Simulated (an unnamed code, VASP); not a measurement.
**Cross-check of Cu2O (Cuprite) between VASP and the unnamed code**

Aim: how closely do two programs agree when they are given the same cell, functional and k mesh? The cell is taken from a series of runs on this material, whose earlier steps may have relaxed, scaled, displaced or heated it; both programs get it as it stands.

Method: plane waves, with VASP 6.6.1 beside it; PBEsol, in the unnamed code.

**1. The starting structure**

It takes space group Pn-3m (No. 224, cubic). Conventional cell: a = 4.278 Å, b = 4.278 Å, c = 4.278 Å, α = 90.00°, β = 90.00°, γ = 90.00°. Nearest to O lie 4 Cu at 1.85 Å. Nearest to Cu lie 2 O at 1.85 Å. Farther neighbours and most contacts between anions are not listed.

As a file:

```
O Cu
1.0
     4.27764    0.00000    0.00000
     0.00000    4.27764    0.00000
     0.00000    0.00000    4.27764
O Cu
2 4
Direct
  0.00000 0.00000 0.00000
  0.50000 0.50000 0.50000
  0.25000 0.25000 0.25000
  0.25000 0.75000 0.75000
  0.75000 0.75000 0.25000
  0.75000 0.25000 0.75000
```

**2. VASP: zone-centre phonons, PBEsol**

Second derivatives magnify differences that forces hide, and they need a tight electronic threshold.

Lines of VASP's logs that name or quote its potential files are left out.

Input file INCAR:

```
SYSTEM = Cu2O
PREC = Accurate
ENCUT = 600
EDIFF = 1E-08
NELM = 120
ISMEAR = 0
SIGMA = 0.01
LREAL = .FALSE.
ALGO = Normal
GGA = PS
NBANDS = 34
LASPH = .TRUE.
LORBIT = 11
LWAVE = .FALSE.
LCHARG = .FALSE.
ISIF = 2
IBRION = 8
LEPSILON = .TRUE.
GGA_COMPAT = .FALSE.
EFERMI = MIDGAP
KPAR = 2
```

Input file POSCAR:

```
Cu2O
1.0
    4.2776429997      0.0000000000      0.0000000000
    0.0000000000      4.2776429997      0.0000000000
    0.0000000000      0.0000000000      4.2776429997
O Cu
2 4
Direct
    0.0000000000      0.0000000000      0.0000000000
    0.5000000000      0.5000000000      0.5000000000
    0.2500000000      0.2500000000      0.2500000000
    0.2500000000      0.7500000000      0.7500000000
    0.7500000000      0.7500000000      0.2500000000
    0.7500000000      0.2500000000      0.7500000000
```

Input file KPOINTS:

```
Automatic mesh
0
Gamma
8 8 8
0 0 0
```

Potentials, in the order of the species: O and Cu (PBE family, release 64).

Run with:

```
$ mpirun -np 2 vasp_std
```

Numbers of over 12 decimals in the logs are rounded to 6 here.

Output:

```text
[banner, memory and clock lines left out]
running    2 mpi-ranks, on    1 nodes
 distrk:  each k-point on    1 cores,    2 groups
 distr:  one band on    1 cores,    1 groups

 POSCAR found type information on POSCAR O Cu
 POSCAR found :  2 types and       6 ions
|                                                                             |
|               ----> ADVICE to this user running VASP <----                  |
|                                                                             |
|     You enforced a specific xc type in the INCAR file but a different       |
|     [... a line on the potential file left out ...]
|     I HOPE YOU KNOW WHAT YOU ARE DOING!                                     |
|                                                                             |

 LDA part: xc-table for (Slater+PW92), standard interpolation
 POSCAR, INCAR and KPOINTS ok, starting setup
 FFT: planning ... GRIDC
 FFT: planning ... GRID_SOFT
 FFT: planning ... GRID
 WAVECAR not read
 entering main loop
       N       E                     dE             d eps       ncg     rms          rms(c)
DAV:   1     0.547453610320E+03    0.54745E+03   -0.27985E+04  2388   0.287E+03
DAV:   2     0.606343481794E+02   -0.48682E+03   -0.47207E+03  2384   0.497E+02
DAV:   3    -0.294348317614E+02   -0.90069E+02   -0.86606E+02  3254   0.234E+02
DAV:   4    -0.361065208785E+02   -0.66717E+01   -0.65600E+01  3630   0.693E+01
DAV:   5    -0.361892649201E+02   -0.82744E-01   -0.82565E-01  3324   0.988E+00    0.192E+01
DAV:   6    -0.338979603010E+02    0.22913E+01   -0.70555E+01  3114   0.160E+02    0.136E+01
DAV:   7    -0.298653602184E+02    0.40326E+01   -0.16573E+01  3080   0.102E+02    0.331E+00
DAV:   8    -0.299826583136E+02   -0.11730E+00   -0.22842E+00  3244   0.990E+00    0.157E+00
DAV:   9    -0.299564989360E+02    0.26159E-01   -0.14506E-01  3364   0.505E+00    0.892E-01
DAV:  10    -0.299440818924E+02    0.12417E-01   -0.72383E-02  3326   0.501E+00    0.271E-01
DAV:  11    -0.299428542352E+02    0.12277E-02   -0.71372E-03  3672   0.110E+00    0.509E-02
DAV:  12    -0.299428400198E+02    0.14215E-04   -0.68668E-04  2956   0.273E-01    0.301E-02
DAV:  13    -0.299428389506E+02    0.10692E-05   -0.20117E-04  3176   0.223E-01    0.147E-02
DAV:  14    -0.299428357374E+02    0.32132E-05   -0.21398E-05  3296   0.999E-02    0.400E-03
DAV:  15    -0.299428355551E+02    0.18231E-06   -0.97534E-07  3588   0.164E-02    0.193E-03
DAV:  16    -0.299428355532E+02    0.18563E-08   -0.38511E-07  3242   0.456E-03    0.210E-04
DAV:  17    -0.299428355610E+02   -0.77425E-08   -0.29138E-08  1746   0.194E-03
   1 F= -.29942836E+02 E0= -.29942836E+02  d E =0.000000E+00
 Linear response reoptimize wavefunctions to high precision
DAV:   1    -0.299428355747E+02   -0.13718E-07   -0.19146E-09  1384   0.718E-04
DAV:   2    -0.299428355748E+02   -0.13097E-09   -0.82667E-10  1334   0.254E-04
DAV:   3    -0.299428355748E+02    0.18190E-11   -0.22891E-10  1312   0.178E-04
 Linear response G [H, r] |phi>, progress :
  Direction:   1
       N       E                     dE             d eps       ncg     rms
RMM:   1    -0.158465380378E+03   -0.15847E+03   -0.41323E+02  3442   0.386E+02
RMM:   2    -0.153538761997E+03    0.49266E+01   -0.24819E+01  2962   0.817E+01
RMM:   3    -0.157957515058E+03   -0.44188E+01   -0.19559E+01  3672   0.304E+01
RMM:   4    -0.158457762094E+03   -0.50025E+00   -0.15437E+00  3641   0.623E+00
RMM:   5    -0.158495346906E+03   -0.37585E-01   -0.17498E-01  3814   0.177E+00
RMM:   6    -0.158499637112E+03   -0.42902E-02   -0.22618E-02  3896   0.507E-01
RMM:   7    -0.158500624373E+03   -0.98726E-03   -0.42143E-03  3929   0.173E-01
RMM:   8    -0.158500754006E+03   -0.12963E-03   -0.91053E-04  4049   0.676E-02
RMM:   9    -0.158500778330E+03   -0.24325E-04   -0.36731E-04  3964   0.313E-02
RMM:  10    -0.158500780956E+03   -0.26256E-05   -0.25454E-04  3949   0.186E-02
RMM:  11    -0.158500781824E+03   -0.86827E-06   -0.24089E-04  3718   0.140E-02
RMM:  12    -0.158500776631E+03    0.51925E-05   -0.18466E-04  3389   0.131E-02
RMM:  13    -0.158500797736E+03   -0.21104E-04   -0.39500E-04  3230   0.130E-02
RMM:  14    -0.158500772524E+03    0.25211E-04   -0.14259E-04  3204   0.128E-02
 Linear response G [H, r] |phi>, progress :
  Direction:   2
       N       E                     dE             d eps       ncg     rms
RMM:   1    -0.158466497066E+03   -0.15847E+03   -0.41277E+02  3523   0.386E+02
RMM:   2    -0.155970780642E+03    0.24957E+01   -0.24132E+01  2951   0.788E+01
RMM:   3    -0.160219714953E+03   -0.42489E+01   -0.19728E+01  3695   0.305E+01
RMM:   4    -0.160727960075E+03   -0.50825E+00   -0.14132E+00  3637   0.620E+00
RMM:   5    -0.160765504291E+03   -0.37544E-01   -0.16622E-01  3822   0.185E+00
RMM:   6    -0.160769853587E+03   -0.43493E-02   -0.23184E-02  3921   0.525E-01
[...]
RMM:  11    -0.229554506520E+01   -0.19887E-07   -0.27464E-07  2885   0.104E-03
RMM:  12    -0.229554507173E+01   -0.65294E-08   -0.28814E-07  2574   0.671E-04
RMM:  13    -0.229554507564E+01   -0.39125E-08   -0.31406E-07  2332   0.615E-04
RMM:  14    -0.229554507737E+01   -0.17334E-08   -0.32909E-07  2187   0.610E-04
RMM:  15    -0.229554507737E+01    0.71267E-11   -0.32763E-07  2140   0.628E-04
 change of polarisation eV/A/(eV/A) component  3 :    -0.236    -0.241     4.591
[...]
RMM:  11    -0.186982407286E+01   -0.21057E-04   -0.38833E-07  8284   0.289E-03    0.563E-04
RMM:  12    -0.186983553990E+01   -0.11467E-04   -0.33388E-07  7375   0.143E-03    0.103E-04
RMM:  13    -0.186984018762E+01   -0.46477E-05   -0.20076E-07  8515   0.881E-04    0.433E-05
RMM:  14    -0.186984067124E+01   -0.48362E-06   -0.24075E-07  7362   0.667E-04    0.159E-05
RMM:  15    -0.186984143611E+01   -0.76487E-06   -0.21080E-07  6925   0.636E-04    0.135E-05
RMM:  16    -0.186984126501E+01    0.17110E-06   -0.20442E-07  4768   0.627E-04    0.691E-06
 change of polarisation eV/A/(eV/A) component  2 :    -0.388     3.603    -0.278
 dielectric tensor                  component  2 :    -0.897     9.331    -0.643
 Linear response to external field, progress :
  Direction:   3
       N       E                     dE             d eps       ncg     rms          rms(c)
RMM:   1    -0.785500563423E+00   -0.78550E+00   -0.31299E+00  5655   0.338E+01
RMM:   2    -0.164949973472E+01   -0.86400E+00    0.16236E+00  6264   0.731E+00    0.149E+00
RMM:   3    -0.177124242454E+01   -0.12174E+00    0.44821E-01  6459   0.375E+00    0.858E-01
RMM:   4    -0.186051593261E+01   -0.89274E-01   -0.26648E-02  7284   0.226E+00    0.105E-01
RMM:   5    -0.186451625757E+01   -0.40003E-02    0.26780E-03  7314   0.936E-01    0.733E-02
RMM:   6    -0.186721639428E+01   -0.27001E-02   -0.69589E-04  6915   0.433E-01    0.391E-02
RMM:   7    -0.186940094489E+01   -0.21846E-02   -0.40354E-04  6966   0.221E-01    0.100E-02
RMM:   8    -0.186975011013E+01   -0.34917E-03   -0.24514E-04  8135   0.950E-02    0.629E-03
RMM:   9    -0.186995829771E+01   -0.20819E-03   -0.22553E-05  8109   0.238E-02    0.295E-03
RMM:  10    -0.186980344977E+01    0.15485E-03   -0.25684E-06  8157   0.101E-02    0.108E-03
RMM:  11    -0.186982418061E+01   -0.20731E-04   -0.38330E-07  8297   0.285E-03    0.541E-04
RMM:  12    -0.186983547641E+01   -0.11296E-04   -0.38242E-07  7339   0.140E-03    0.105E-04
RMM:  13    -0.186984034388E+01   -0.48675E-05   -0.25980E-07  8519   0.875E-04    0.424E-05
RMM:  14    -0.186984085605E+01   -0.51217E-06   -0.27613E-07  7366   0.671E-04    0.146E-05
RMM:  15    -0.186984155513E+01   -0.69908E-06   -0.28769E-07  6816   0.634E-04    0.134E-05
RMM:  16    -0.186984135302E+01    0.20211E-06   -0.27151E-07  4771   0.628E-04    0.622E-06
 change of polarisation eV/A/(eV/A) component  3 :    -0.297    -0.369     3.603
 dielectric tensor                  component  3 :    -0.686    -0.853     9.331
 Linear response DOF=           2
 Linear response progress:
  Degree of freedom:   1/  2
       N       E                     dE             d eps       ncg     rms          rms(c)
RMM:   1    -0.372944055346E+00   -0.37294E+00    0.44265E-01 15386   0.478E+00
RMM:   2    -0.362540043671E+00    0.10404E-01   -0.22001E-02  8160   0.177E+00    0.139E-01
RMM:   3    -0.364588919972E+00   -0.20489E-02   -0.87118E-03  9878   0.610E-01    0.764E-02
RMM:   4    -0.365028366554E+00   -0.43945E-03   -0.97342E-04  8830   0.330E-01    0.791E-02
RMM:   5    -0.365788221106E+00   -0.75985E-03   -0.38065E-04  8864   0.188E-01    0.154E-02
RMM:   6    -0.365808149217E+00   -0.19928E-04   -0.20495E-04 11489   0.697E-02    0.845E-03
RMM:   7    -0.365775727942E+00    0.32421E-04   -0.61316E-06 10663   0.159E-02    0.724E-03
RMM:   8    -0.365769267316E+00    0.64606E-05   -0.13126E-06 11324   0.859E-03    0.150E-03
RMM:   9    -0.365755380894E+00    0.13886E-04   -0.21418E-07 11075   0.335E-03    0.560E-04
RMM:  10    -0.365748179107E+00    0.72018E-05   -0.20723E-08 11445   0.191E-03    0.338E-04
RMM:  11    -0.365747740596E+00    0.43851E-06    0.10434E-07  9854   0.739E-04    0.188E-04
RMM:  12    -0.365748159604E+00   -0.41901E-06    0.18475E-07 11329   0.511E-04    0.359E-05
RMM:  13    -0.365748409567E+00   -0.24996E-06    0.21684E-07 11837   0.374E-04    0.299E-05
RMM:  14    -0.365748342278E+00    0.67289E-07    0.15319E-07 11412   0.295E-04    0.165E-05
RMM:  15    -0.365748174661E+00    0.16762E-06    0.17195E-07 12402   0.302E-04    0.310E-06
RMM:  16    -0.365748156162E+00    0.18499E-07    0.16864E-07 12281   0.279E-04    0.126E-06
RMM:  17    -0.365748177192E+00   -0.21030E-07    0.15831E-07 12729   0.274E-04    0.664E-07
RMM:  18    -0.365748176417E+00    0.77437E-09    0.15498E-07 11274   0.273E-04    0.962E-08
 first order change of Fermi-energy   0.15392E-03
 force on displaced ion       1 direction 1 : -16.372   0.000  -0.000
 Born effective charge ion    1 direction 1 :  -1.659   0.000   0.000
 Linear response progress:
  Degree of freedom:   2/  2
       N       E                     dE             d eps       ncg     rms          rms(c)
RMM:   1    -0.248390407488E+00   -0.24839E+00   -0.28907E-01 15683   0.653E+00
RMM:   2    -0.243287811948E+00    0.51026E-02   -0.12547E-02 12894   0.128E+00    0.155E-01
RMM:   3    -0.243665101979E+00   -0.37729E-03   -0.31183E-03 15325   0.356E-01    0.983E-02
RMM:   4    -0.243960293751E+00   -0.29519E-03   -0.33148E-04 15341   0.133E-01    0.140E-02
RMM:   5    -0.243947057721E+00    0.13236E-04   -0.51144E-05 15704   0.289E-02    0.685E-03
RMM:   6    -0.243942722111E+00    0.43356E-05    0.37751E-06 14385   0.896E-03    0.406E-03
RMM:   7    -0.243946018350E+00   -0.32962E-05    0.82081E-07 13224   0.100E-02    0.247E-03
RMM:   8    -0.243945894822E+00    0.12353E-06   -0.14370E-06 13158   0.658E-03    0.436E-04
RMM:   9    -0.243941703705E+00    0.41911E-05    0.22401E-07 16327   0.220E-03    0.254E-04
RMM:  10    -0.243941037083E+00    0.66662E-06   -0.73097E-08 16466   0.578E-04    0.185E-04
RMM:  11    -0.243940030493E+00    0.10066E-05   -0.68831E-08 16939   0.343E-04    0.850E-05
RMM:  12    -0.243939700565E+00    0.32993E-06   -0.15343E-07 15689   0.296E-04    0.347E-05
RMM:  13    -0.243939565510E+00    0.13506E-06   -0.73021E-08 17388   0.252E-04    0.192E-05
RMM:  14    -0.243939434905E+00    0.13061E-06   -0.89185E-08 17150   0.230E-04    0.125E-05
RMM:  15    -0.243939348319E+00    0.86585E-07   -0.55366E-09 16424   0.219E-04    0.798E-06
RMM:  16    -0.243939273257E+00    0.75063E-07   -0.15673E-08 18977   0.219E-04    0.175E-06
RMM:  17    -0.243939269140E+00    0.41167E-08    0.28469E-08 19316   0.212E-04    0.994E-07
 first order change of Fermi-energy   0.74819E-04
 force on displaced ion       3 direction 1 :  -8.900  -7.302  -7.302
 Born effective charge ion    3 direction 1 :   0.827   0.405   0.405
 Born effective charges drift removed
 Linear response finished
```

(Continued in part 2 of 3.)

[Lines on the potential files, build, host, timing and source positions are cut from VASP's logs without a mark.]

[Logs are printed without paths, hosts, clocks, repeated set-up lines and the standing remarks that a program may print on its own settings, such as how far it seeks lower states.]

[Hosts, paths, dates, database ids (printed as entryN), source tags and the programs' standing remarks are cut or masked in the printed files.]

[VASP runs that did not converge can be left out without a line of their own.]
